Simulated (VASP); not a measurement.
# InAg3 (Pm-3m) in VASP: a series of runs

Runs on InAg3. Level: PBEsol. Tasks: single point, relaxation of cell and atoms.

All numbers are computed with VASP 6.6.1; they aren't measurements. Logs are shortened: lines on timing, memory, paths and dates and some standing lists are left out, and cuts for length are marked.

## Step 1: The cell of the first run

Symmetry: Pm-3m, No. 221, cubic system. Conventional cell: a = 4.112 Å, b = 4.112 Å, c = 4.112 Å, α = 90.00°, β = 90.00°, γ = 90.00°. Within 3.8 Å of In (site symmetry m-3m) lie 12 Ag at 2.91 Å. Within 3.8 Å of Ag (site symmetry 4/mmm) lie 4 In at 2.91 Å and 8 Ag at 2.91 Å.

## Step 2: Single point, PBEsol (17.39 Å³/atom)

File INCAR:

```
SYSTEM = InAg3
ALGO = Fast
EDIFF = 1E-7
ENCUT = 520
GGA = PS
ISIF = 2
ISMEAR = -1
LASPH = .True.
LCHARG = .False.
LREAL = .False.
LWAVE = .False.
NBANDS = 31
NELM = 80
PREC = Accurate
SIGMA = 0.15
```

File KPOINTS:

```
k-points
0
Gamma
  10 10 10
  0 0 0
```

File POSCAR:

```
InAg3
1.0
    4.1123410517      0.0000000000      0.0000000000
    0.0000000000      4.1123410517      0.0000000000
    0.0000000000      0.0000000000      4.1123410517
In Ag
1 3
Direct
    0.0000000000      0.0000000000      0.0000000000
    0.0000000000      0.5000000000      0.5000000000
    0.5000000000      0.0000000000      0.5000000000
    0.5000000000      0.5000000000      0.0000000000
```

Potentials or basis: VASP PAW PBE potentials, release 64 (In_d, Ag).

The run is started by

```bash
$ cat potpaw_PBE.64/In_d/POTCAR potpaw_PBE.64/Ag/POTCAR > POTCAR
$ mpirun -np 1 vasp_std > vasp.out
```

OUTCAR:

```text
SYSTEM = InAg3
   EDIFF = 1E-7
   ENCUT = 520
   GGA = PS
   ISIF = 2
   ISMEAR = -1
   LASPH = .True.
   LREAL = .False.
   NELM = 80
   PREC = Accurate

 ion  position               nearest neighbor table
   1  0.000  0.000  0.000-   2 2.91   3 2.91   4 2.91   2 2.91   3 2.91   2 2.91   4 2.91   2 2.91
                             3 2.91   4 2.91   3 2.91   4 2.91
   2  0.000  0.500  0.500-   1 2.91   3 2.91   4 2.91   1 2.91   4 2.91   1 2.91   3 2.91   1 2.91
                             3 2.91   4 2.91   4 2.91   3 2.91
   3  0.500  0.000  0.500-   1 2.91   2 2.91   4 2.91   1 2.91   4 2.91   2 2.91   4 2.91   4 2.91
                             1 2.91   2 2.91   1 2.91   2 2.91
   4  0.500  0.500  0.000-   1 2.91   2 2.91   3 2.91   2 2.91   3 2.91   1 2.91   3 2.91   3 2.91
                             1 2.91   2 2.91   2 2.91   1 2.91

  LATTYP: Found a simple cubic cell.
 ALAT       =     4.1123410517

  Lattice vectors:

 A1 = (   4.1123410517,   0.0000000000,   0.0000000000)
 A2 = (   0.0000000000,   4.1123410517,   0.0000000000)
 A3 = (   0.0000000000,   0.0000000000,   4.1123410517)

Analysis of symmetry for initial positions (statically):
=====================================================================
 Subroutine PRICEL returns:
 Original cell was already a primitive cell.

 Routine SETGRP: Setting up the symmetry group for a
 simple cubic supercell.

 Subroutine GETGRP returns: Found 48 space group operations
 (whereof 48 operations were pure point group operations)
 out of a pool of 48 trial point group operations.

The static configuration has the point symmetry O_h .

Analysis of symmetry for dynamics (positions and initial velocities):
=====================================================================
 Subroutine PRICEL returns:
 Original cell was already a primitive cell.

 Routine SETGRP: Setting up the symmetry group for a
 simple cubic supercell.

 Subroutine GETGRP returns: Found 48 space group operations
 (whereof 48 operations were pure point group operations)
 out of a pool of 48 trial point group operations.

The dynamic configuration has the point symmetry O_h .

 Subroutine INISYM returns: Found 48 space group operations
 (whereof 48 operations are pure point group operations),
 and found     1 'primitive' translations

----------------------------------------------------------------------------------------

                                     Primitive cell

  volume of cell :      69.5452

  direct lattice vectors                    reciprocal lattice vectors
     4.112341052  0.000000000  0.000000000     0.243170493  0.000000000  0.000000000
     0.000000000  4.112341052  0.000000000     0.000000000  0.243170493  0.000000000
     0.000000000  0.000000000  4.112341052     0.000000000  0.000000000  0.243170493

  length of vectors
     4.112341052  4.112341052  4.112341052     0.243170493  0.243170493  0.243170493

  position of ions in fractional coordinates (direct lattice)
     0.000000000  0.000000000  0.000000000
     0.000000000  0.500000000  0.500000000
     0.500000000  0.000000000  0.500000000
     0.500000000  0.500000000  0.000000000

  ion indices of the primitive-cell ions
   primitive index   ion index
                 1           1
                 2           2
                 3           3
                 4           4

----------------------------------------------------------------------------------------

 KPOINTS: k-points

Automatic generation of k-mesh.
 Grid dimensions read from file:
 generate k-points for:   10   10   10

 Generating k-lattice:

  Cartesian coordinates                     Fractional coordinates (reciprocal lattice)
     0.024317049  0.000000000  0.000000000     0.100000000  0.000000000  0.000000000
     0.000000000  0.024317049  0.000000000     0.000000000  0.100000000  0.000000000
     0.000000000  0.000000000  0.024317049     0.000000000  0.000000000  0.100000000

  Length of vectors
     0.024317049  0.024317049  0.024317049

  Shift w.r.t. Gamma in fractional coordinates (k-lattice)
     0.000000000  0.000000000  0.000000000

 Subroutine IBZKPT returns following result:
 ===========================================

 Found     56 irreducible k-points:

 Following reciprocal coordinates:
            Coordinates               Weight
  0.000000  0.000000  0.000000      1.000000
  0.100000  0.000000  0.000000      6.000000
  0.200000  0.000000  0.000000      6.000000
  0.300000  0.000000  0.000000      6.000000
  0.400000  0.000000  0.000000      6.000000
  0.500000  0.000000  0.000000      3.000000
[... 16 lines left out ...]
  0.200000  0.100000  0.100000     24.000000
  0.300000  0.100000  0.100000     24.000000
 [... further k-points ...]
   k-points           NKPTS =     56   k-points in BZ     NKDIM =     56   number of bands    NBANDS=     31
   number of dos      NEDOS =    301   number of ions     NIONS =      4
   total plane-waves  NPLWV =  32768
   dimension x,y,z NGX =    32 NGY =   32 NGZ =   32
   dimension x,y,z NGXF=    64 NGYF=   64 NGZF=   64
   ions per type =               1   3
   NGX,Y,Z   is equivalent  to a cutoff of  12.94, 12.94, 12.94 a.u.
   NGXF,Y,Z  is equivalent  to a cutoff of  25.87, 25.87, 25.87 a.u.
 SYSTEM =  InAg3
   PREC   = accura    normal or accurate (medium, high low for compatibility)
   ISTART =      0    job   : 0-new  1-cont  2-samecut
   ICHARG =      2    charge: 1-file 2-atom 10-const
   ISPIN  =      1    spin polarized calculation?
   LNONCOLLINEAR =      F non collinear calculations
   LSORBIT =      F    spin-orbit coupling
   LASPH  =      T    aspherical Exc in radial PAW
   ENCUT  =  520.0 eV  38.22 Ry    6.18 a.u.   7.65  7.65  7.65*2*pi/ulx,y,z
   NELM   =     80;   NELMIN=  2; NELMDL= -5     # of ELM steps
   EDIFF  = 0.1E-06   stopping-criterion for ELM
   LREAL  =      F    real-space projection
   EDIFFG = 0.1E-05   stopping-criterion for IOM
   NSW    =      0    number of steps for IOM
   IBRION =     -1    ionic relax: 0-MD 1-quasi-New 2-CG
   NFREE  =      0    steps in history (QN), initial steepest desc. (CG)
   ISIF   =      2    stress and relaxation
   ISYM   =      2    0-nonsym 1-usesym 2-fastsym
   POTIM  = 0.5000    time-step for ionic-motion
   TEBEG  =    0.0;   TEEND  =   0.0 temperature during run
   PSTRESS=    0.0 pullay stress
   NELECT =      46.0000    total number of electrons
   NUPDOWN=      -1.0000    fix difference up-down
   EMIN   =  10.00;   EMAX   =-10.00  energy-range for DOS
   EFERMI =   0.00;   METHOD = LEGACY
   ISMEAR =    -1;   SIGMA  =   0.15  broadening in eV -4-tet -1-fermi 0-gaus
   EFERMI_NEDOS =   21; number of points for ismear=-14 and -15
   IALGO  =     68    algorithm
   IMIX   =      4    mixing-type and parameters
     AMIX     =   0.40;   BMIX     =  1.00
     AMIX_MAG =   1.60;   BMIX_MAG =  1.00
  volume/ion in A,a.u.               =      17.39       117.33
  Fermi-wavevector in a.u.,A,eV,Ry     =   1.426390  2.695486 27.682260  2.034589
  Thomas-Fermi vector in A             =   2.546672
   LORBIT       =      0    0 simple, 1 ext, 2 COOP (PROOUT), +10 PAW based schemes
   GGA     = PS    functional components
   LHFCALC =     F    Hartree Fock is set to
   AEXX    =    0.0000 exact exchange contribution
   IVDW    =     0    specifies the selected vdW correction
   LEPSILON=     F    determine dielectric tensor
   LRPA    =     F    only Hartree local field effects (RPA)
 non-spin polarized calculation
 RMM-DIIS sequential band-by-band and
  energy-cutoff  :      520.00
  volume of cell :       69.55
 maximum number of plane-waves:      1888
 NGX is ok and might be reduce to    32
   NGX = 15   NGY = 15   NGZ = 15

 number of electron      45.9999979 magnetization

 Free energy of the ion-electron system (eV)
  ---------------------------------------------------
  ext. energy  EPLUGINS =         0.00000000
  ---------------------------------------------------
  free energy    TOTEN  =       -13.18589527 eV

  energy without entropy =      -13.10602827  energy(sigma->0) =      -13.14596177

 E-fermi :   9.5224     XC(G=0): -12.3713

 val. band max:        9.4709653119   @ k =   0.3000   0.2000   0.2000
 cond. band min:       9.5270182364   @ k =   0.5000   0.3000   0.3000
 fundamental gap:      0.0560529245
 Fermi energy:         9.5223909244

 k-point     1 :       0.0000    0.0000    0.0000
  band No.  band energies     occupation
      1      -5.2489      2.00000
      2      -5.2489      2.00000
      3      -5.2077      2.00000
      4      -5.2077      2.00000
      5      -5.2077      2.00000
      6      -0.1356      2.00000
[... 23 lines left out ...]
     30      17.7435      0.00000
     31      18.8903      0.00000

 k-point     2 :       0.1000    0.0000    0.0000
  band No.  band energies     occupation
      1      -5.2461      2.00000
      2      -5.2400      2.00000
      3      -5.2069      2.00000
      4      -5.2055      2.00000
      5      -5.2055      2.00000
      6      -0.0380      2.00000
[... 23 lines left out ...]
     30      17.6147      0.00000
     31      18.4846      0.00000

 k-point     3 :       0.2000    0.0000    0.0000
  band No.  band energies     occupation
      1      -5.2386      2.00000
      2      -5.2168      2.00000
      3      -5.2048      2.00000
      4      -5.1995      2.00000
      5      -5.1995      2.00000
      6       0.2501      2.00000
[... 23 lines left out ...]
     30      17.1861      0.00000
     31      17.6178      0.00000

 k-point     4 :       0.3000    0.0000    0.0000
  band No.  band energies     occupation
      1      -5.2294      2.00000
      2      -5.2022      2.00000
      3      -5.1922      2.00000
      4      -5.1922      2.00000
      5      -5.1880      2.00000
      6       0.7107      2.00000
[... 635 lines left out ...]
     30      17.1593      0.00000
     31      18.6422      0.00000

 k-point    23 :       0.2000    0.1000    0.1000
  band No.  band energies     occupation
      1      -5.2273      2.00000
      2      -5.2121      2.00000
      3      -5.2000      2.00000
      4      -5.1978      2.00000
      5      -5.1974      2.00000
      6       0.4344      2.00000
[... 23 lines left out ...]
     30      17.5453      0.00000
     31      18.6496      0.00000

 k-point    24 :       0.3000    0.1000    0.1000
  band No.  band energies     occupation
      1      -5.2196      2.00000
      2      -5.2008      2.00000
      3      -5.1944      2.00000
      4      -5.1927      2.00000
      5      -5.1791      2.00000
      6       0.8790      2.00000
[... 23 lines left out ...]
     30      18.1904      0.00000
     31      18.2370      0.00000

 [... further k-points ...]

------------------------ aborting loop because EDIFF is reached ----------------------------------------

  FORCE on cell =-STRESS in cart. coord.  units (eV):
  Direction    XX          YY          ZZ          XY          YZ          ZX
  --------------------------------------------------------------------------------------
  -------------------------------------------------------------------------------------
  Total        0.8858433      0.8858433      0.8858433      0.0000000     -0.0000000      0.0000000
  in kB       20.4079851     20.4079851     20.4079851      0.0000000     -0.0000000      0.0000000
  external PRESSURE =      20.4079851 kB  Pullay stress =       0.0000000 kB

 VOLUME and BASIS-vectors are now :
 -----------------------------------------------------------------------------
  energy-cutoff  :      520.00
  volume of cell :       69.55
      direct lattice vectors                 reciprocal lattice vectors
     4.112341052  0.000000000  0.000000000     0.243170493  0.000000000  0.000000000
     0.000000000  4.112341052  0.000000000     0.000000000  0.243170493  0.000000000
     0.000000000  0.000000000  4.112341052     0.000000000  0.000000000  0.243170493

 POSITION                                       TOTAL-FORCE (eV/Angst)
 -----------------------------------------------------------------------------------
      0.00000      0.00000      0.00000         0.000000      0.000000      0.000000
      0.00000      2.05617      2.05617         0.000000      0.000000      0.000000
      2.05617      0.00000      2.05617         0.000000      0.000000      0.000000
      2.05617      2.05617      0.00000         0.000000      0.000000      0.000000
 -----------------------------------------------------------------------------------
    total drift:                               -0.000000     -0.000000     -0.000000

  FREE ENERGIE OF THE ION-ELECTRON SYSTEM (eV)
  ---------------------------------------------------
  free  energy   TOTEN  =       -13.1858952682 eV

  energy  without entropy=      -13.1060282687  energy(sigma->0) =      -13.14596177
```

Wall time 2.5 min (1 thread of Intel Xeon 8259CL, shared host); peak memory 0.25 GiB.

What came out:

- Free energy: -13.1859 eV
- Pressure: 2.0 GPa
- Band gap on the k mesh: zero (bands 23 and 24 overlap by 5.14 eV)

Levels at points of the mesh, in eV from the Fermi level:
```
           k point  band 20  band 21  band 22  band 23  band 24  band 25  band 26  band 27
(0.00, 0.00, 0.00)    -3.30    -3.30    -0.33    -0.33    -0.33     3.22     4.89     4.89
(0.50, 0.00, 0.00)    -4.36    -3.93    -3.30     3.31     3.31     3.52     4.35     4.35
(0.50, 0.50, 0.00)    -4.28    -3.16    -2.63    -1.71    -1.71     5.70     5.72     7.10
(0.50, 0.50, 0.50)    -3.53    -2.47    -2.47    -2.47    -0.94    -0.29     2.04     2.04
```

Caveat: the PAW data sets were made with another functional, which shifts forces and pressure a little; spin-orbit coupling is left out, which moves the levels of the heavy elements.

## Step 3: Single point, PBEsol (18.10 Å³/atom)

This run uses another cell than the first one, of 18.10 Å³/atom.

File INCAR:

```
SYSTEM = InAg3
  ALGO = Fast
  EDIFF = 1E-7
  ENCUT = 520
  GGA = PS
  ISIF = 2
  ISMEAR = -1
  LASPH = .True.
  LCHARG = .False.
  LREAL = .False.
  LWAVE = .False.
  NBANDS = 31
  NELM = 80
  PREC = Accurate
  SIGMA = 0.15
```

KPOINTS is that of step 2.

File POSCAR:

```
InAg3
1.0
    4.1675468480      0.0000000000      0.0000000000
    0.0000000000      4.1675468480      0.0000000000
    0.0000000000      0.0000000000      4.1675468480
In Ag
1 3
Direct
    0.0000000000      0.0000000000      0.0000000000
    0.0000000000      0.5000000000      0.5000000000
    0.5000000000      0.0000000000      0.5000000000
    0.5000000000      0.5000000000      0.0000000000
```

Potentials or basis: VASP PAW PBE potentials, release 64 (In_d, Ag).

The run is started by

```bash
$ cat potpaw_PBE.64/In_d/POTCAR potpaw_PBE.64/Ag/POTCAR > POTCAR
$ mpirun -np 1 vasp_std > vasp.out
```

Run time: 3.6 min. Hardware: 1 thread of Intel Xeon 8259CL, shared host; peak memory 0.25 GiB.

It converged, with:

```yaml
Free_energy: -13.1866 eV
Pressure: -2.0 GPa
Band_gap_on_the_k_mesh: zero (bands 23 and 24 overlap by 5.02 eV)
```

Levels at points of the mesh, in eV from the Fermi level:
```tsv
k point	band 20	band 21	band 22	band 23	band 24	band 25	band 26	band 27
(0.00, 0.00, 0.00)	-3.27	-3.27	-0.24	-0.24	-0.24	2.94	4.68	4.68
(0.50, 0.00, 0.00)	-4.25	-3.85	-3.27	3.22	3.22	3.31	4.27	4.27
(0.50, 0.50, 0.00)	-4.17	-3.12	-2.54	-1.70	-1.70	5.51	5.52	6.92
(0.50, 0.50, 0.50)	-3.48	-2.31	-2.31	-2.31	-0.80	-0.46	1.89	1.89
```

Caveat: the PAW data sets were made with another functional, which shifts forces and pressure a little; spin-orbit coupling is left out, which moves the levels of the heavy elements.

## Step 4: Relaxation of cell and atoms, PBEsol, target pressure 25 GPa, at which the enthalpy is minimised

This run uses another cell than the first one, of 15.05 Å³/atom.

File INCAR:

```
SYSTEM = InAg3
PREC = Accurate
ENCUT = 600
EDIFF = 1E-7
ISMEAR = 0
SIGMA = 0.1
LREAL = .FALSE.
LASPH = .TRUE.
NELM = 100
ALGO = Fast
ISIF = 3
LWAVE = .FALSE.
LCHARG = .FALSE.
GGA = PS
IBRION = 2
NSW = 70
EDIFFG = -0.008
PSTRESS = 250.0
```

File KPOINTS:

```
Automatic mesh
0
G
  12 12 12
  0 0 0
```

File POSCAR:

```
InAg3
1.0
    3.9192105322      0.0000000000      0.0000000000
    0.0000000000      3.9192105322      0.0000000000
    0.0000000000      0.0000000000      3.9192105322
In Ag
1 3
Direct
    0.0000000000      0.0000000000      0.0000000000
    0.0000000000      0.5000000000      0.5000000000
    0.5000000000      0.0000000000      0.5000000000
    0.5000000000      0.5000000000      0.0000000000
```

The run is started by

```bash
$ cat potpaw_PBE.64/In_d/POTCAR potpaw_PBE.64/Ag/POTCAR > POTCAR
$ mpirun -np 1 vasp_std > vasp.out
```

Wall time 6.3 min (1 thread of Intel Xeon Platinum 8488C (Sapphire Rapids), shared host); peak memory 0.3 GiB.

It converged, with:

```yaml
Free_energy: -12.4764 eV
Relaxed_volume: 15.18 Å³/atom
Relaxed_cell: a = 3.930 Å, b = 3.930 Å, c = 3.930 Å, α = 90.00°, β = 90.00°, γ = 90.00°
Space_group_after_relaxing_to_0.1_Å: Pm-3m (No. 221)
Energy_change_on_relaxing_the_run_minimises_the_enthalpy: -20.5 meV/atom
Ionic_steps: 3
Pressure_after_relaxing: 25.0 GPa
Band_gap_on_the_k_mesh: zero (bands 23 and 24 overlap by 5.73 eV)
```

Step by step:
| step | energy change (eV) | largest force (eV/Å) | pressure (GPa) | volume (Å³) |
| --- | --- | --- | --- | --- |
| 1 | 0.0000 | 0.0000 | 26.91 | 60.20 |
| 2 | -0.2357 | 0.0000 | 21.09 | 61.78 |
| 3 | -0.0822 | 0.0000 | 25.02 | 60.71 |

Final structure:
```
CELL_PARAMETERS angstrom
3.93018 0.00000 0.00000
0.00000 3.93018 0.00000
0.00000 0.00000 3.93018
ATOMIC_POSITIONS crystal
In 0.00000 0.00000 0.00000
Ag 0.00000 0.50000 0.50000
Ag 0.50000 0.00000 0.50000
Ag 0.50000 0.50000 0.00000
```

Levels at points of the mesh, in eV from the Fermi level:
```tsv
k point	band 20	band 21	band 22	band 23	band 24	band 25	band 26	band 27
(0.00, 0.00, 0.00)	-3.35	-3.35	-0.60	-0.60	-0.60	4.33	5.77	5.77
(0.50, 0.00, 0.00)	-4.72	-4.15	-3.35	3.74	3.74	4.34	4.74	4.74
(0.50, 0.50, 0.00)	-4.60	-3.22	-2.87	-1.64	-1.64	6.40	6.58	7.84
(0.50, 0.50, 0.50)	-3.65	-3.02	-3.02	-3.02	-1.37	0.40	2.66	2.66
```

Caveat: the cell is relaxed towards a set pressure, so the run minimises the enthalpy, not the energy; the PAW data sets were made with another functional, which shifts forces and pressure a little; spin-orbit coupling is left out, which moves the levels of the heavy elements.

## Step 5: Single point, PBEsol (17.18 Å³/atom)

This run uses another cell than the first one, of 17.18 Å³/atom.

File INCAR:

```
SYSTEM = InAg3
ALGO = Fast
EDIFF = 1E-6
ENCUT = 520
GGA = PS
ISIF = 2
ISMEAR = 0
LASPH = .True.
LCHARG = .False.
LREAL = .False.
LWAVE = .False.
NBANDS = 31
NELM = 60
PREC = Accurate
SIGMA = 0.1
```

File KPOINTS:

```
k-points
0
Gamma
  10 10 10
  0 0 0
```

File POSCAR:

```
InAg3
1.0
    4.0963636743      0.0000000000      0.0000000000
    0.0000000000      4.0963636743      0.0000000000
    0.0000000000      0.0000000000      4.0963636743
In Ag
1 3
Direct
    0.0000000000      0.0000000000      0.0000000000
    0.0000000000      0.5000000000      0.5000000000
    0.5000000000      0.0000000000      0.5000000000
    0.5000000000      0.5000000000      0.0000000000
```

The run is started by

```bash
$ cat potpaw_PBE.64/In_d/POTCAR potpaw_PBE.64/Ag/POTCAR > POTCAR
$ mpirun -np 1 vasp_std > vasp.out
```

Wall time 2.7 min (1 thread of Intel Xeon 8259CL, shared host); peak memory 0.24 GiB.

Results (log left out):

```
Free energy            : -13.1367 eV
Pressure               : 3.5 GPa
Band gap on the k mesh : zero (bands 23 and 24 overlap by 5.18 eV)
```

Levels at points of the mesh, in eV from the Fermi level:
| k point | band 21 | band 22 | band 23 | band 24 | band 25 | band 26 |
| --- | --- | --- | --- | --- | --- | --- |
| (0.00, 0.00, 0.00) | -3.32 | -0.37 | -0.37 | -0.37 | 3.30 | 4.95 |
| (0.50, 0.00, 0.00) | -3.96 | -3.32 | 3.33 | 3.33 | 3.58 | 4.37 |
| (0.50, 0.50, 0.00) | -3.18 | -2.67 | -1.72 | -1.72 | 5.74 | 5.78 |
| (0.50, 0.50, 0.50) | -2.53 | -2.53 | -2.53 | -0.99 | -0.25 | 2.07 |

Caveat: the cell stands under pressure; the PAW data sets were made with another functional, which shifts forces and pressure a little; spin-orbit coupling is left out, which moves the levels of the heavy elements.

[end of part 1 of 2]
